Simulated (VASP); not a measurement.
# TlPd3 (I4/mmm) in VASP: notebook

The runs below take TlPd3 through electric field gradients, with PBEsol.

Everything below comes from runs of VASP 6.6.1. Logs are shortened: lines on timing, memory, paths and dates and some standing lists are left out, and cuts for length are marked.

### 1 The cell of the first run

Symmetry: I4/mmm, No. 139, tetragonal system. The conventional cell has a = 4.118 Å, b = 4.118 Å, c = 7.447 Å, α = 90.00°, β = 90.00°, γ = 90.00°. Tl (site symmetry 4/mmm) has 14 Pd at 2.78 to 3.72 Å within 3.8 Å. Pd (site symmetry -4m2) has 4 Tl at 2.78 Å and 10 Pd at 2.78 to 3.72 Å within 3.8 Å. Within 3.8 Å of Pd (site symmetry 4/mmm) lie 8 Pd at 2.78 Å and 6 Tl at 2.91 to 3.72 Å.

### 2 Electric field gradients, PBEsol (15.79 Å³/atom)

INCAR reads:

```
ALGO = Normal ; EDIFF = 1E-8
ENCUT = 520 ; GGA = PS
ISIF = 2 ; ISMEAR = -1
LASPH = T ; LCHARG = F
LEFG = T ; LREAL = F
LWAVE = F ; NBANDS = 30
NELM = 80 ; PREC = Accurate
SIGMA = 0.08
```

KPOINTS reads:

```
k-points
0
Gamma
  12 12 12
```

POSCAR reads:

```
TlPd3
1.0
   -2.0590868291      2.0590868291      3.7233415238
    2.0590868291     -2.0590868291      3.7233415238
    2.0590868291      2.0590868291     -3.7233415238
Tl Pd
1 3
Direct
    0.0000000000      0.0000000000      0.0000000000
    0.7500000000      0.2500000000      0.5000000000
    0.2500000000      0.7500000000      0.5000000000
    0.5000000000      0.5000000000      0.0000000000
```

Potentials or basis: VASP PAW PBE potentials, release 64 (Tl_d, Pd).

The run is started by

```bash
$ cat potpaw_PBE.64/Tl_d/POTCAR potpaw_PBE.64/Pd/POTCAR > POTCAR
$ mpirun -np 1 vasp_std > vasp.out
```

OUTCAR:

```text
EDIFF = 1E-8
   ENCUT = 520
   GGA = PS
   ISIF = 2
   ISMEAR = -1
   LASPH = T
   LREAL = F
   NELM = 80
   PREC = Accurate

 ion  position               nearest neighbor table
   1  0.000  0.000  0.000-   2 2.78   3 2.78   2 2.78   3 2.78   2 2.78   3 2.78   2 2.78   3 2.78
                             4 2.91   4 2.91   4 2.91   4 2.91   4 3.72   4 3.72
   2  0.750  0.250  0.500-   4 2.78   1 2.78   1 2.78   4 2.78   1 2.78   4 2.78   4 2.78   1 2.78
                             3 2.91   3 2.91   3 2.91   3 2.91
   3  0.250  0.750  0.500-   1 2.78   4 2.78   1 2.78   4 2.78   1 2.78   4 2.78   1 2.78   4 2.78
                             2 2.91   2 2.91   2 2.91   2 2.91
   4  0.500  0.500  0.000-   3 2.78   2 2.78   2 2.78   3 2.78   2 2.78   3 2.78   3 2.78   2 2.78
                             1 2.91   1 2.91   1 2.91   1 2.91   1 3.72   1 3.72

  LATTYP: Found a body centered tetragonal cell.
 ALAT       =     4.1181736582
 C/A-ratio  =     1.8082489146

  Lattice vectors:

 A1 = (  -2.0590868291,   2.0590868291,   3.7233415238)
 A2 = (   2.0590868291,  -2.0590868291,   3.7233415238)
 A3 = (   2.0590868291,   2.0590868291,  -3.7233415238)

Analysis of symmetry for initial positions (statically):
=====================================================================
 Subroutine PRICEL returns:
 Original cell was already a primitive cell.

 Routine SETGRP: Setting up the symmetry group for a
 body centered tetragonal supercell.

 Subroutine GETGRP returns: Found 16 space group operations
 (whereof 16 operations were pure point group operations)
 out of a pool of 16 trial point group operations.

The static configuration has the point symmetry D_4h.

Analysis of symmetry for dynamics (positions and initial velocities):
=====================================================================
 Subroutine PRICEL returns:
 Original cell was already a primitive cell.

 Routine SETGRP: Setting up the symmetry group for a
 body centered tetragonal supercell.

 Subroutine GETGRP returns: Found 16 space group operations
 (whereof 16 operations were pure point group operations)
 out of a pool of 16 trial point group operations.

The dynamic configuration has the point symmetry D_4h.

 Subroutine INISYM returns: Found 16 space group operations
 (whereof 16 operations are pure point group operations),
 and found     1 'primitive' translations

----------------------------------------------------------------------------------------

                                     Primitive cell

  volume of cell :      63.1455

  direct lattice vectors                    reciprocal lattice vectors
    -2.059086829  2.059086829  3.723341524     0.000000000  0.242826088  0.134287977
     2.059086829 -2.059086829  3.723341524     0.242826088  0.000000000  0.134287977
     2.059086829  2.059086829 -3.723341524     0.242826088  0.242826088  0.000000000

  length of vectors
     4.726832898  4.726832898  4.726832898     0.277484720  0.277484720  0.343407947

  position of ions in fractional coordinates (direct lattice)
     0.000000000  0.000000000  0.000000000
     0.750000000  0.250000000  0.500000000
     0.250000000  0.750000000  0.500000000
     0.500000000  0.500000000  0.000000000

  ion indices of the primitive-cell ions
   primitive index   ion index
                 1           1
                 2           2
                 3           3
                 4           4

----------------------------------------------------------------------------------------

 KPOINTS: k-points

Automatic generation of k-mesh.
 Grid dimensions read from file:
 generate k-points for:   12   12   12

 Generating k-lattice:

  Cartesian coordinates                     Fractional coordinates (reciprocal lattice)
     0.000000000  0.020235507  0.011190665     0.083333333  0.000000000 -0.000000000
     0.020235507  0.000000000  0.011190665     0.000000000  0.083333333 -0.000000000
[... 47 lines left out ...]
   NGXF,Y,Z  is equivalent  to a cutoff of  25.32, 25.32, 25.32 a.u.
 SYSTEM =  unknown system
   PREC   = accura    normal or accurate (medium, high low for compatibility)
   ISTART =      0    job   : 0-new  1-cont  2-samecut
   ICHARG =      2    charge: 1-file 2-atom 10-const
   ISPIN  =      1    spin polarized calculation?
   LNONCOLLINEAR =      F non collinear calculations
   LSORBIT =      F    spin-orbit coupling
   LASPH  =      T    aspherical Exc in radial PAW
   ENCUT  =  520.0 eV  38.22 Ry    6.18 a.u.   8.79  8.79  8.79*2*pi/ulx,y,z
   NELM   =     80;   NELMIN=  2; NELMDL= -5     # of ELM steps
   EDIFF  = 0.1E-07   stopping-criterion for ELM
   LREAL  =      F    real-space projection
   EDIFFG = 0.1E-06   stopping-criterion for IOM
   NSW    =      0    number of steps for IOM
   IBRION =     -1    ionic relax: 0-MD 1-quasi-New 2-CG
   NFREE  =      0    steps in history (QN), initial steepest desc. (CG)
   ISIF   =      2    stress and relaxation
   ISYM   =      2    0-nonsym 1-usesym 2-fastsym
   POTIM  = 0.5000    time-step for ionic-motion
   TEBEG  =    0.0;   TEEND  =   0.0 temperature during run
   PSTRESS=    0.0 pullay stress
   NELECT =      43.0000    total number of electrons
   NUPDOWN=      -1.0000    fix difference up-down
   EMIN   =  10.00;   EMAX   =-10.00  energy-range for DOS
   EFERMI =   0.00;   METHOD = LEGACY
   ISMEAR =    -1;   SIGMA  =   0.08  broadening in eV -4-tet -1-fermi 0-gaus
   EFERMI_NEDOS =   21; number of points for ismear=-14 and -15
   IALGO  =     38    algorithm
   IMIX   =      4    mixing-type and parameters
     AMIX     =   0.40;   BMIX     =  1.00
     AMIX_MAG =   1.60;   BMIX_MAG =  1.00
  volume/ion in A,a.u.               =      15.79       106.53
  Fermi-wavevector in a.u.,A,eV,Ry     =   1.440291  2.721755 28.224446  2.074438
  Thomas-Fermi vector in A             =   2.559051
   LORBIT       =      0    0 simple, 1 ext, 2 COOP (PROOUT), +10 PAW based schemes
   GGA     = PS    functional components
   LHFCALC =     F    Hartree Fock is set to
   AEXX    =    0.0000 exact exchange contribution
   IVDW    =     0    specifies the selected vdW correction
   LEPSILON=     F    determine dielectric tensor
   LRPA    =     F    only Hartree local field effects (RPA)
 non-spin polarized calculation
  energy-cutoff  :      520.00
  volume of cell :       63.15
 maximum number of plane-waves:      1730
   NGX = 17   NGY = 17   NGZ = 17

 number of electron      43.0000004 magnetization

 Free energy of the ion-electron system (eV)
  ---------------------------------------------------
  ext. energy  EPLUGINS =         0.00000000
  ---------------------------------------------------
  free energy    TOTEN  =       -21.41950234 eV

  energy without entropy =      -21.38569653  energy(sigma->0) =      -21.40259943

 E-fermi :  10.1269     XC(G=0): -13.1319

 val. band max:       10.1209890742   @ k =   0.3333   0.3333  -0.0000
 cond. band min:      10.1282307954   @ k =   0.4167   0.2500   0.1667
 fundamental gap:      0.0072417212
 Fermi energy:        10.1268969651

 k-point     1 :       0.0000    0.0000    0.0000
  band No.  band energies     occupation
      1      -1.3284      2.00000
      2      -1.3036      2.00000
      3      -1.2830      2.00000
      4      -1.2729      2.00000
      5      -1.2729      2.00000
      6       0.4248      2.00000
[... 781 lines left out ...]
     29      21.3369      0.00000
     30      21.9669      0.00000

 [... further k-points ...]

------------------------ aborting loop because EDIFF is reached ----------------------------------------

  FORCE on cell =-STRESS in cart. coord.  units (eV):
  Direction    XX          YY          ZZ          XY          YZ          ZX
  --------------------------------------------------------------------------------------
  -------------------------------------------------------------------------------------
  Total        1.3160730      1.3160730      1.4767014      0.0000000     -0.0000000      0.0000000
  in kB       33.3924570     33.3924570     37.4680494      0.0000000     -0.0000000      0.0000000
  external PRESSURE =      34.7509878 kB  Pullay stress =       0.0000000 kB

 VOLUME and BASIS-vectors are now :
 -----------------------------------------------------------------------------
  energy-cutoff  :      520.00
  volume of cell :       63.15
      direct lattice vectors                 reciprocal lattice vectors
    -2.059086829  2.059086829  3.723341524     0.000000000  0.242826088  0.134287977
     2.059086829 -2.059086829  3.723341524     0.242826088  0.000000000  0.134287977
     2.059086829  2.059086829 -3.723341524     0.242826088  0.242826088  0.000000000

 POSITION                                       TOTAL-FORCE (eV/Angst)
 -----------------------------------------------------------------------------------
      0.00000      0.00000      0.00000         0.000000      0.000000     -0.000000
      0.00000      2.05909      1.86167        -0.000000     -0.000000      0.000000
      2.05909      0.00000      1.86167         0.000000     -0.000000      0.000000
      0.00000      0.00000      3.72334         0.000000      0.000000     -0.000000
 -----------------------------------------------------------------------------------
    total drift:                               -0.000000      0.000000      0.000000

  FREE ENERGIE OF THE ION-ELECTRON SYSTEM (eV)
  ---------------------------------------------------
  free  energy   TOTEN  =       -21.4195023372 eV

  energy  without entropy=      -21.3856965271  energy(sigma->0) =      -21.40259943

 Electric field gradients (V/A^2)
---------------------------------------------------------------------
 ion       V_xx      V_yy      V_zz      V_xy      V_xz      V_yz
---------------------------------------------------------------------
   1      17.486    17.486   -34.971     0.001     0.001     0.001
   2      -9.907    -9.907    19.814     0.001     0.000     0.000
   3      -9.907    -9.907    19.814     0.001     0.000     0.000
   4      13.350    13.350   -26.700     0.001     0.000     0.000
---------------------------------------------------------------------

 Electric field gradients after diagonalization (V/A^2)
 (convention: |V_zz| > |V_xx| > |V_yy|)
----------------------------------------------------------------------
 ion       V_xx      V_yy      V_zz     asymmetry (V_yy - V_xx)/ V_zz
----------------------------------------------------------------------
   1      17.487    17.485   -34.971       0.000
   2      -9.907    -9.906    19.814       0.000
   3      -9.907    -9.906    19.814       0.000
   4      13.351    13.350   -26.700       0.000
----------------------------------------------------------------------

           NMR quadrupolar parameters

 Cq : quadrupolar parameter    Cq=e*Q*V_zz/h
 eta: asymmetry parameters     (V_yy - V_xx)/ V_zz
 Q  : nuclear electric quadrupole moment in mb (millibarn)
----------------------------------------------------------------------
 ion       Cq(MHz)       eta       Q (mb)
----------------------------------------------------------------------
   1      -0.085       0.000       1.000
   2       0.048       0.000       1.000
   3       0.048       0.000       1.000
   4      -0.065       0.000       1.000
----------------------------------------------------------------------
```

Wall time 7 min (1 thread of Intel Xeon Platinum 8175M at 2.50GHz (Skylake/Cascade Lake), shared host); peak memory 0.4 GiB.

What came out:

```yaml
Free_energy: -21.4195 eV
Pressure: 3.5 GPa
Band_gap_on_the_k_mesh: zero (an odd number of electrons rules out a gap without spin polarisation)
Largest_electric_field_gradient_by_atom: Tl -35.0; Pd +19.8, -26.7 (each value once) V/Å²
```

Stress tensor (GPa, compression positive):
```
3.34 0.00 0.00
0.00 3.34 0.00
0.00 0.00 3.75
```

Levels at points of the mesh, in eV from the Fermi level:
```
           k point  band 18  band 19  band 20  band 21  band 22  band 23  band 24  band 25
(0.00, 0.00, 0.00)    -0.91    -0.80    -0.80    -0.31     2.48     3.69     5.86     5.86
(0.50, 0.00, 0.00)    -1.52    -1.51    -1.45    -0.54    -0.20     2.91     3.93     6.42
(0.50, 0.50, 0.00)    -1.17    -0.88    -0.69    -0.61    -0.57    -0.50     0.89     3.61
(0.50, 0.50, 0.50)    -1.04    -0.52    -0.31    -0.30    -0.30     0.59     0.59     5.59
```

Electric field gradients, principal values (V/Å²):
```
atom   least  middle  greatest (by size)
1 Tl  17.485  17.487             -34.971
2 Pd  -9.906  -9.907              19.814
3 Pd  -9.906  -9.907              19.814
4 Pd  13.350  13.351             -26.700
```

Caveat: the cell stands under pressure; without QUAD_EFG the Cq values of the log hold for a quadrupole moment of 1 mb, not for the nuclei; the PAW data sets were made with another functional, which shifts forces and pressure a little; spin-orbit coupling is left out, which moves the levels of the heavy elements.

### 3 Electric field gradients, PBEsol (16.27 Å³/atom)

This run uses another cell than the first one, of 16.27 Å³/atom.

INCAR reads:

```
SYSTEM = TlPd3
PREC     = Accurate       ! precision mode
ENCUT    = 520            ! plane-wave cutoff, eV
EDIFF    = 1E-8           ! SCF threshold, eV
ISMEAR   = -1             ! smearing method
SIGMA    = 0.08           ! smearing width, eV
LREAL    = .False.        ! projectors in reciprocal space
LASPH    = .True.         ! aspherical terms in the spheres
NELM     = 100            ! most SCF steps
ALGO     = Normal         ! electronic algorithm
ISIF     = 2              ! what is computed and relaxed
LWAVE    = .False.        ! write WAVECAR
LCHARG   = .False.        ! write CHGCAR
GGA      = PS             ! functional
LEFG     = .True.       
NBANDS   = 30             ! bands
```

KPOINTS reads:

```
Automatic mesh
0
Gamma
  12 12 12
  0 0 0
```

POSCAR reads:

```
TlPd3
1.0
   -2.0798870938      2.0798870938      3.7609535799
    2.0798870938     -2.0798870938      3.7609535799
    2.0798870938      2.0798870938     -3.7609535799
Tl Pd
1 3
Direct
    0.0000000000      0.0000000000      0.0000000000
    0.7500000000      0.2500000000      0.5000000000
    0.2500000000      0.7500000000      0.5000000000
    0.5000000000      0.5000000000      0.0000000000
```

Potentials or basis: VASP PAW PBE potentials, release 64 (Tl_d, Pd).

The run is started by

```bash
$ cat potpaw_PBE.64/Tl_d/POTCAR potpaw_PBE.64/Pd/POTCAR > POTCAR
$ mpirun -np 1 vasp_std > vasp.out
```

OUTCAR:

```text
SYSTEM = TlPd3
   PREC = Accurate
   ENCUT = 520
   EDIFF = 1E-8
   ISMEAR = -1
   LREAL = .False.
   LASPH = .True.
   NELM = 100
   ISIF = 2
   GGA = PS

 ion  position               nearest neighbor table
   1  0.000  0.000  0.000-   2 2.80   3 2.80   2 2.80   3 2.80   2 2.80   3 2.80   2 2.80   3 2.80
                             4 2.94   4 2.94   4 2.94   4 2.94   4 3.76   4 3.76
   2  0.750  0.250  0.500-   4 2.80   1 2.80   1 2.80   4 2.80   1 2.80   4 2.80   4 2.80   1 2.80
                             3 2.94   3 2.94   3 2.94   3 2.94
   3  0.250  0.750  0.500-   1 2.80   4 2.80   1 2.80   4 2.80   1 2.80   4 2.80   1 2.80   4 2.80
                             2 2.94   2 2.94   2 2.94   2 2.94
[... 1029 lines left out ...]
   1      17.132    17.132   -34.265     0.001     0.001     0.001
   2      -9.451    -9.451    18.901     0.000    -0.000    -0.000
   3      -9.451    -9.451    18.901     0.000    -0.000    -0.000
   4      12.810    12.810   -25.620     0.000    -0.000    -0.000
---------------------------------------------------------------------

 Electric field gradients after diagonalization (V/A^2)
 (convention: |V_zz| > |V_xx| > |V_yy|)
----------------------------------------------------------------------
 ion       V_xx      V_yy      V_zz     asymmetry (V_yy - V_xx)/ V_zz
----------------------------------------------------------------------
   1      17.133    17.131   -34.265       0.000
   2      -9.451    -9.451    18.901       0.000
   3      -9.451    -9.451    18.901       0.000
   4      12.810    12.810   -25.620       0.000
----------------------------------------------------------------------

           NMR quadrupolar parameters

 Cq : quadrupolar parameter    Cq=e*Q*V_zz/h
 eta: asymmetry parameters     (V_yy - V_xx)/ V_zz
 Q  : nuclear electric quadrupole moment in mb (millibarn)
----------------------------------------------------------------------
 ion       Cq(MHz)       eta       Q (mb)
----------------------------------------------------------------------
   1      -0.083       0.000       1.000
   2       0.046       0.000       1.000
   3       0.046       0.000       1.000
   4      -0.062       0.000       1.000
----------------------------------------------------------------------
```

Run time: 7.2 min. Hardware: 1 thread of Intel Xeon Platinum 8175M at 2.50GHz (Skylake/Cascade Lake), shared host; peak memory 0.41 GiB.

What came out:

| Property | Result |
| --- | --- |
| Free energy | -21.4309 eV |
| Pressure | -1.7 GPa |
| Band gap on the k mesh | zero (an odd number of electrons rules out a gap without spin polarisation) |
| Largest electric field gradient by atom | Tl -34.3; Pd +18.9, -25.6 (each value once) V/Å² |

Stress tensor (GPa, compression positive):
```
-1.75  0.00  0.00
 0.00 -1.75  0.00
 0.00  0.00 -1.46
```

Electric field gradients, principal values (V/Å²):
```csv
atom,least,middle,greatest (by size)
1 Tl,17.131,17.133,-34.265
2 Pd,-9.451,-9.451,18.901
3 Pd,-9.451,-9.451,18.901
4 Pd,12.810,12.810,-25.620
```

Caveat: without QUAD_EFG the Cq values of the log hold for a quadrupole moment of 1 mb, not for the nuclei; the PAW data sets were made with another functional, which shifts forces and pressure a little; spin-orbit coupling is left out, which moves the levels of the heavy elements.

[end of part 1 of 3]

The gap in the log of VASP goes by the Fermi energy; the results here count the filled bands.